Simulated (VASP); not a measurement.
# MnGePd (P-62m) in VASP: single point with LDA+U

Aim: the single point of MnGePd with LDA+U.

Program: VASP 6.6.1. These are calculated values, not measurements. Logs are shortened: lines on timing, memory, paths and dates and some standing lists are left out, and cuts for length are marked.

## 1. The cell of the first run

Symmetry: P-62m, No. 189, hexagonal system. The conventional cell has a = 6.530 Å, b = 6.530 Å, c = 3.719 Å, α = 90.00°, β = 90.00°, γ = 120.00°. Within 3.6 Å of Mn (site symmetry m2m) lie 5 Ge at 2.70 to 2.74 Å and 6 Pd at 2.83 to 3.03 Å and 4 Mn at 3.39 Å. Ge (site symmetry -6) has 3 Pd at 2.48 Å and 6 Mn at 2.70 Å within 3.3 Å. Within 3.3 Å of Ge (site symmetry -62m) lie 6 Pd at 2.49 Å and 3 Mn at 2.74 Å. Within 3.3 Å of Pd (site symmetry m2m) lie 4 Ge at 2.48 to 2.49 Å and 6 Mn at 2.83 to 3.03 Å and 2 Pd at 2.87 Å.

## 2. Single point, LDA+U, collinear spin, ferromagnetic start

Input file INCAR:

```
PREC = Accurate ; ENCUT = 520
EDIFF = 1E-7 ; ISMEAR = 0
SIGMA = 0.1 ; LREAL = False
LASPH = True ; NELM = 150
ALGO = Normal ; ISIF = 2
LWAVE = False ; LCHARG = True
ISPIN = 2 ; MAGMOM = 4 4 4 0 0 0 0 0 0
LORBIT = 11 ; LMAXMIX = 4
LDAU = True ; LDAUTYPE = 2
LDAUL = 2 -1 -1 ; LDAUU = 3.9 0 0
LDAUJ = 0 0 0 ; LDAUPRINT = 1
LVHAR = True ; NBANDS = 70
KPAR = 4
```

Input file KPOINTS:

```
regular mesh
0
Gamma
  6 6 8
```

Input file POSCAR:

```
MnGePd
1.0
    6.5296579144      0.0000000000      0.0000000000
   -3.2648289572      5.6548496319      0.0000000000
    0.0000000000      0.0000000000      3.7185078922
Mn Ge Pd
3 3 3
Direct
    0.5798466006      0.0000000000      0.5000000000
    0.4201533994      0.4201533994      0.5000000000
    0.0000000000      0.5798466006      0.5000000000
    0.3333333333      0.6666666667      0.0000000000
    0.6666666667      0.3333333333      0.0000000000
    0.0000000000      0.0000000000      0.5000000000
    0.2537935002      0.0000000000      0.0000000000
    0.7462064998      0.7462064998      0.0000000000
    0.0000000000      0.2537935002      0.0000000000
```

Potentials or basis: VASP PAW LDA potentials, release 64 (Mn_pv, Ge_d, Pd).

The run is started by

```console
cat potpaw_LDA.64/Mn_pv/POTCAR potpaw_LDA.64/Ge_d/POTCAR potpaw_LDA.64/Pd/POTCAR > POTCAR
mpirun -np 4 vasp_std > vasp.out
```

OUTCAR:

```text
PREC = Accurate
   ENCUT = 520
   EDIFF = 1E-7
   ISMEAR = 0
   LREAL = False
   LASPH = True
   NELM = 150
   ISIF = 2
   ISPIN = 2
   LORBIT = 11

 ion  position               nearest neighbor table
   1  0.580  0.000  0.500-   5 2.70   5 2.70   4 2.70   4 2.70   6 2.74   7 2.83   7 2.83   9 3.03
                             8 3.03   8 3.03   9 3.03
   2  0.420  0.420  0.500-   5 2.70   5 2.70   4 2.70   4 2.70   6 2.74   8 2.83   8 2.83   9 3.03
                             9 3.03   7 3.03   7 3.03
   3  0.000  0.580  0.500-   4 2.70   4 2.70   5 2.70   5 2.70   6 2.74   9 2.83   9 2.83   8 3.03
                             8 3.03   7 3.03   7 3.03
   4  0.333  0.667  0.000-   7 2.48   9 2.48   8 2.48   3 2.70   3 2.70   1 2.70   1 2.70   2 2.70
                             2 2.70
   5  0.667  0.333  0.000-   9 2.48   7 2.48   8 2.48   1 2.70   1 2.70   3 2.70   3 2.70   2 2.70
                             2 2.70
   6  0.000  0.000  0.500-   7 2.49   7 2.49   9 2.49   8 2.49   8 2.49   9 2.49   1 2.74   2 2.74
                             3 2.74
   7  0.254  0.000  0.000-   4 2.48   5 2.48   6 2.49   6 2.49   1 2.83   1 2.83   9 2.87   8 2.87
                             2 3.03   3 3.03   3 3.03   2 3.03
   8  0.746  0.746  0.000-   4 2.48   5 2.48   6 2.49   6 2.49   2 2.83   2 2.83   7 2.87   9 2.87
                             3 3.03   3 3.03   1 3.03   1 3.03
   9  0.000  0.254  0.000-   5 2.48   4 2.48   6 2.49   6 2.49   3 2.83   3 2.83   7 2.87   8 2.87
                             2 3.03   2 3.03   1 3.03   1 3.03

  LATTYP: Found a hexagonal cell.
 ALAT       =     6.5296579144
 C/A-ratio  =     0.5694797401

  Lattice vectors:

 A1 = (   6.5296579144,   0.0000000000,   0.0000000000)
 A2 = (  -3.2648289572,   5.6548496319,   0.0000000000)
 A3 = (   0.0000000000,   0.0000000000,   3.7185078922)

Analysis of symmetry for initial positions (statically):
=====================================================================
 Subroutine PRICEL returns:
 Original cell was already a primitive cell.

 Routine SETGRP: Setting up the symmetry group for a
 hexagonal supercell.

 Subroutine GETGRP returns: Found 12 space group operations
 (whereof 12 operations were pure point group operations)
 out of a pool of 24 trial point group operations.

The static configuration has the point symmetry D_3h.

Analysis of symmetry for dynamics (positions and initial velocities):
=====================================================================
 Subroutine PRICEL returns:
 Original cell was already a primitive cell.

 Routine SETGRP: Setting up the symmetry group for a
 hexagonal supercell.

 Subroutine GETGRP returns: Found 12 space group operations
 (whereof 12 operations were pure point group operations)
 out of a pool of 24 trial point group operations.

The dynamic configuration has the point symmetry D_3h.

Analysis of structural, dynamic, and magnetic symmetry:
=====================================================================
 Subroutine PRICEL returns:
 Original cell was already a primitive cell.

 Routine SETGRP: Setting up the symmetry group for a
 hexagonal supercell.

 Subroutine GETGRP returns: Found 12 space group operations
 (whereof 12 operations were pure point group operations)
 out of a pool of 24 trial point group operations.

The overall configuration has the point symmetry D_3h.

 Subroutine INISYM returns: Found 12 space group operations
 (whereof 12 operations are pure point group operations),
 and found     1 'primitive' translations

----------------------------------------------------------------------------------------

                                     Primitive cell

  volume of cell :     137.3031

  direct lattice vectors                    reciprocal lattice vectors
     6.529657914  0.000000000  0.000000000     0.153147380  0.088419681  0.000000000
    -3.264828957  5.654849632  0.000000000     0.000000000  0.176839362  0.000000000
     0.000000000  0.000000000  3.718507892     0.000000000  0.000000000  0.268925071

  length of vectors
     6.529657914  6.529657914  3.718507892     0.176839362  0.176839362  0.268925071

  position of ions in fractional coordinates (direct lattice)
     0.579846601  0.000000000  0.500000000
     0.420153399  0.420153399  0.500000000
     0.000000000  0.579846601  0.500000000
     0.333333333  0.666666667  0.000000000
     0.666666667  0.333333333  0.000000000
[... 80 lines left out ...]
   ISTART =      0    job   : 0-new  1-cont  2-samecut
   ICHARG =      2    charge: 1-file 2-atom 10-const
   ISPIN  =      2    spin polarized calculation?
   LNONCOLLINEAR =      F non collinear calculations
   LSORBIT =      F    spin-orbit coupling
   LASPH  =      T    aspherical Exc in radial PAW
   ENCUT  =  520.0 eV  38.22 Ry    6.18 a.u.  12.14 12.14  6.91*2*pi/ulx,y,z
   NELM   =    150;   NELMIN=  2; NELMDL= -5     # of ELM steps
   EDIFF  = 0.1E-06   stopping-criterion for ELM
   LREAL  =      F    real-space projection
   EDIFFG = 0.1E-05   stopping-criterion for IOM
   NSW    =      0    number of steps for IOM
   IBRION =     -1    ionic relax: 0-MD 1-quasi-New 2-CG
   NFREE  =      0    steps in history (QN), initial steepest desc. (CG)
   ISIF   =      2    stress and relaxation
   ISYM   =      2    0-nonsym 1-usesym 2-fastsym
   POTIM  = 0.5000    time-step for ionic-motion
   TEBEG  =    0.0;   TEEND  =   0.0 temperature during run
   PSTRESS=    0.0 pullay stress
   NELECT =     111.0000    total number of electrons
   NUPDOWN=      -1.0000    fix difference up-down
   EMIN   =  10.00;   EMAX   =-10.00  energy-range for DOS
   EFERMI =   0.00;   METHOD = LEGACY
   ISMEAR =     0;   SIGMA  =   0.10  broadening in eV -4-tet -1-fermi 0-gaus
   EFERMI_NEDOS =   21; number of points for ismear=-14 and -15
   IALGO  =     38    algorithm
   IMIX   =      4    mixing-type and parameters
     AMIX     =   0.40;   BMIX     =  1.00
     AMIX_MAG =   1.60;   BMIX_MAG =  1.00
  volume/ion in A,a.u.               =      15.26       102.95
  Fermi-wavevector in a.u.,A,eV,Ry     =   1.525068  2.881960 31.644854  2.325831
  Thomas-Fermi vector in A             =   2.633288
   LORBIT       =     11    0 simple, 1 ext, 2 COOP (PROOUT), +10 PAW based schemes
 LDA+U is selected, type is set to LDAUTYPE =  2
   angular momentum for each species LDAUL =     2   -1   -1
   U (eV)           for each species LDAUU =   3.9  0.0  0.0
   J (eV)           for each species LDAUJ =   0.0  0.0  0.0
   GGA     = CA    functional components
   LHFCALC =     F    Hartree Fock is set to
   AEXX    =    0.0000 exact exchange contribution
   IVDW    =     0    specifies the selected vdW correction
   LEPSILON=     F    determine dielectric tensor
   LRPA    =     F    only Hartree local field effects (RPA)
 spin polarized calculation
 Gauss-broadening in eV      SIGMA  =   0.10
  energy-cutoff  :      520.00
  volume of cell :      137.30
 maximum number of plane-waves:      3734
 NGX is ok and might be reduce to    50
   NGX = 25   NGY = 25   NGZ = 13

atom =   1  type =  1  l = 2

 onsite density matrix

spin component  1
[... 83 lines left out ...]
  o =  0.0291  v =  0.0000  0.0000  0.0000  0.0000  0.0000 -0.1289  0.0000 -0.9889  0.0000 -0.0744      0.0000  0.0000  0.0000  0.0000  0.0000  0.0000  0.0000  0.0000  0.0000  0.0000
  o =  0.0637  v =  0.0000  0.0000  0.0000  0.0000  0.0000 -0.5000 -0.0000  0.0000  0.0000  0.8660      0.0000  0.0000  0.0000  0.0000  0.0000  0.0000  0.0000  0.0000  0.0000  0.0000
  o =  0.0856  v =  0.0000  0.0000  0.0000  0.0000  0.0000  0.8564 -0.0000 -0.1488  0.0000  0.4944      0.0000  0.0000  0.0000  0.0000  0.0000  0.0000  0.0000  0.0000  0.0000  0.0000
  o =  0.1064  v =  0.0000  0.0000  0.0000  0.0000  0.0000  0.0000  0.8660 -0.0000 -0.5000  0.0000      0.0000  0.0000  0.0000  0.0000  0.0000  0.0000  0.0000  0.0000  0.0000  0.0000
  o =  0.1451  v =  0.0000  0.0000  0.0000  0.0000  0.0000 -0.0000 -0.5000  0.0000 -0.8660 -0.0000      0.0000  0.0000  0.0000  0.0000  0.0000  0.0000  0.0000  0.0000  0.0000  0.0000
  o =  0.8925  v = -0.0000 -0.5000 -0.0000 -0.8660 -0.0000  0.0000  0.0000  0.0000  0.0000  0.0000      0.0000  0.0000  0.0000  0.0000  0.0000  0.0000  0.0000  0.0000  0.0000  0.0000
  o =  0.9017  v = -0.8397 -0.0000 -0.2447  0.0000 -0.4848  0.0000  0.0000  0.0000  0.0000  0.0000      0.0000  0.0000  0.0000  0.0000  0.0000  0.0000  0.0000  0.0000  0.0000  0.0000
  o =  0.9070  v = -0.0000  0.8660  0.0000 -0.5000 -0.0000  0.0000  0.0000  0.0000  0.0000  0.0000      0.0000  0.0000  0.0000  0.0000  0.0000  0.0000  0.0000  0.0000  0.0000  0.0000
  o =  0.9207  v = -0.5000 -0.0000 -0.0000  0.0000  0.8660  0.0000  0.0000  0.0000  0.0000  0.0000      0.0000  0.0000  0.0000  0.0000  0.0000  0.0000  0.0000  0.0000  0.0000  0.0000
  o =  0.9250  v =  0.2119  0.0000 -0.9696 -0.0000  0.1223  0.0000  0.0000  0.0000  0.0000  0.0000      0.0000  0.0000  0.0000  0.0000  0.0000  0.0000  0.0000  0.0000  0.0000  0.0000

 number of electron     111.0000000 magnetization      12.2458554

 Free energy of the ion-electron system (eV)
  ---------------------------------------------------
  ext. energy  EPLUGINS =         0.00000000
  ---------------------------------------------------
  free energy    TOTEN  =       -60.13213255 eV

  energy without entropy =      -60.11671703  energy(sigma->0) =      -60.12442479

 E-fermi :   8.9364     XC(G=0): -12.6839

 val. band max:        8.9359177698   @ k =   0.1667   0.1667   0.2500
 cond. band min:       8.9552271218   @ k =   0.3333   0.1667   0.3750
 fundamental gap:      0.0193093520
 Fermi energy:         8.9364453335

 spin component 1

 k-point     1 :       0.0000    0.0000    0.0000
  band No.  band energies     occupation
      1     -41.2251      1.00000
      2     -41.2251      1.00000
      3     -41.2207      1.00000
      4     -41.1929      1.00000
      5     -41.1914      1.00000
      6     -41.1914      1.00000
[... 3353 lines left out ...]
     66      13.1114      0.00000
     67      13.3582      0.00000

 [... further k-points ...]

 [bands above 67 left out]

------------------------ aborting loop because EDIFF is reached ----------------------------------------

  FORCE on cell =-STRESS in cart. coord.  units (eV):
  Direction    XX          YY          ZZ          XY          YZ          ZX
  --------------------------------------------------------------------------------------
  -------------------------------------------------------------------------------------
  Total       -0.4804174     -0.4804174     -0.3138933      0.0000000      0.0000000      0.0000000
  in kB       -5.6059487     -5.6059487     -3.6627932      0.0000000      0.0000000      0.0000000
  external PRESSURE =      -4.9582302 kB  Pullay stress =       0.0000000 kB

 VOLUME and BASIS-vectors are now :
 -----------------------------------------------------------------------------
  energy-cutoff  :      520.00
  volume of cell :      137.30
      direct lattice vectors                 reciprocal lattice vectors
     6.529657914  0.000000000  0.000000000     0.153147380  0.088419681  0.000000000
    -3.264828957  5.654849632  0.000000000     0.000000000  0.176839362  0.000000000
     0.000000000  0.000000000  3.718507892     0.000000000  0.000000000  0.268925071

 POSITION                                       TOTAL-FORCE (eV/Angst)
 -----------------------------------------------------------------------------------
      3.78620      0.00000      1.85925         0.002539     -0.000000     -0.000000
      1.37173      2.37590      1.85925        -0.001269     -0.002199      0.000000
     -1.89310      3.27895      1.85925        -0.001269      0.002199     -0.000000
     -0.00000      3.76990      0.00000         0.000000     -0.000000     -0.000000
      3.26483      1.88495      0.00000         0.000000     -0.000000     -0.000000
      0.00000      0.00000      1.85925         0.000000     -0.000000     -0.000000
      1.65718      0.00000      0.00000         0.008820     -0.000000     -0.000000
      2.43624      4.21969      0.00000        -0.004410     -0.007638     -0.000000
     -0.82859      1.43516      0.00000        -0.004410      0.007638     -0.000000
 -----------------------------------------------------------------------------------
    total drift:                                0.000000      0.000000      0.000000

  FREE ENERGIE OF THE ION-ELECTRON SYSTEM (eV)
  ---------------------------------------------------
  free  energy   TOTEN  =       -60.1321325480 eV

  energy  without entropy=      -60.1167170292  energy(sigma->0) =      -60.12442479

 total charge

# of ion       s       p       d       tot
------------------------------------------
    1        0.256   6.215   4.957  11.427
    2        0.256   6.215   4.957  11.427
    3        0.256   6.215   4.957  11.427
    4        1.132   1.317  10.063  12.512
    5        1.132   1.317  10.063  12.512
    6        1.120   1.277  10.109  12.506
    7        0.515   0.626   8.590   9.731
    8        0.515   0.626   8.590   9.731
    9        0.515   0.626   8.590   9.731
--------------------------------------------------
tot          5.698  24.435  70.873 101.006

 magnetization (x)

# of ion       s       p       d       tot
------------------------------------------
    1        0.027   0.019   4.108   4.155
    2        0.027   0.019   4.108   4.155
    3        0.027   0.019   4.108   4.155
    4       -0.005  -0.154   0.006  -0.152
    5       -0.005  -0.154   0.006  -0.152
    6       -0.010  -0.056  -0.001  -0.067
    7       -0.020  -0.043   0.026  -0.037
    8       -0.020  -0.043   0.026  -0.037
    9       -0.020  -0.043   0.026  -0.037
--------------------------------------------------
tot          0.002  -0.434  12.413  11.981
```

Run time: 2.8 min. Hardware: 4 MPI ranks of Intel Xeon Platinum 8375C at 2.90GHz (Ice Lake), shared host; peak memory 0.55 GiB.

Results:

```
Free energy                                           : -60.1321 eV
Pressure                                              : -0.5 GPa
Largest force                                         : 0.009 eV/Å
Net moment                                            : 12.25 μB per cell
Site moments                                          : Mn +4.16; Ge -0.15, -0.07; Pd -0.04 μB
Valence electrons inside the program's atomic spheres : Mn 11.43; Ge 12.51; Pd 9.73
```

Forces in eV/Å, atoms in the order of the input:
```
Mn   0.003  0.000  0.000
Mn  -0.001 -0.002  0.000
Mn  -0.001  0.002  0.000
Ge   0.000  0.000  0.000
Ge   0.000  0.000  0.000
Ge   0.000  0.000  0.000
Pd   0.009  0.000  0.000
Pd  -0.004 -0.008  0.000
Pd  -0.004  0.008  0.000
```

Stress tensor (GPa, compression positive):
```
-0.56  0.00  0.00
 0.00 -0.56  0.00
 0.00  0.00 -0.37
```

Levels at points of the mesh, in eV from the Fermi level:
Spin up:
```tsv
k point	band 58	band 59	band 60	band 61	band 62	band 63	band 64	band 65	band 66	band 67
(0.00, 0.00, 0.00)	-2.64	-2.09	-2.09	-1.70	-0.74	2.73	3.43	3.43	3.67	4.24
(0.50, 0.00, 0.00)	-2.72	-1.65	-1.28	0.16	1.09	1.54	1.56	1.76	3.39	3.56
(0.00, 0.00, 0.50)	-1.58	-1.57	-1.25	-1.25	-1.03	-0.88	-0.16	0.41	0.41	2.01
(0.50, 0.00, 0.50)	-2.55	-2.55	-2.37	-0.99	-0.04	0.87	1.52	1.54	1.87	2.58
```
Spin down:
```
           k point  band 47  band 48  band 49  band 50  band 51  band 52
(0.00, 0.00, 0.00)    -0.73    -0.18     0.50     0.83     0.83     1.33
(0.50, 0.00, 0.00)    -0.60    -0.11     0.22     0.39     0.63     0.73
(0.00, 0.00, 0.50)    -1.65    -1.61    -1.53    -1.30    -1.30     1.43
(0.50, 0.00, 0.50)    -1.23    -1.16    -1.09    -1.07    -0.13     1.40
```

Eigenvalues of the final occupation matrices:
```
    site  spin  trace               eigenvalues
site 1 d     1   4.55  0.89 0.90 0.91 0.92 0.92
site 1 d     2   0.43  0.03 0.06 0.09 0.11 0.15
site 2 d     1   4.55  0.89 0.90 0.91 0.92 0.93
site 2 d     2   0.43  0.03 0.06 0.09 0.11 0.15
site 3 d     1   4.55  0.89 0.90 0.91 0.92 0.93
site 3 d     2   0.43  0.03 0.06 0.09 0.11 0.15
```

Caveat: the U is typed as a test and isn't derived for this compound.
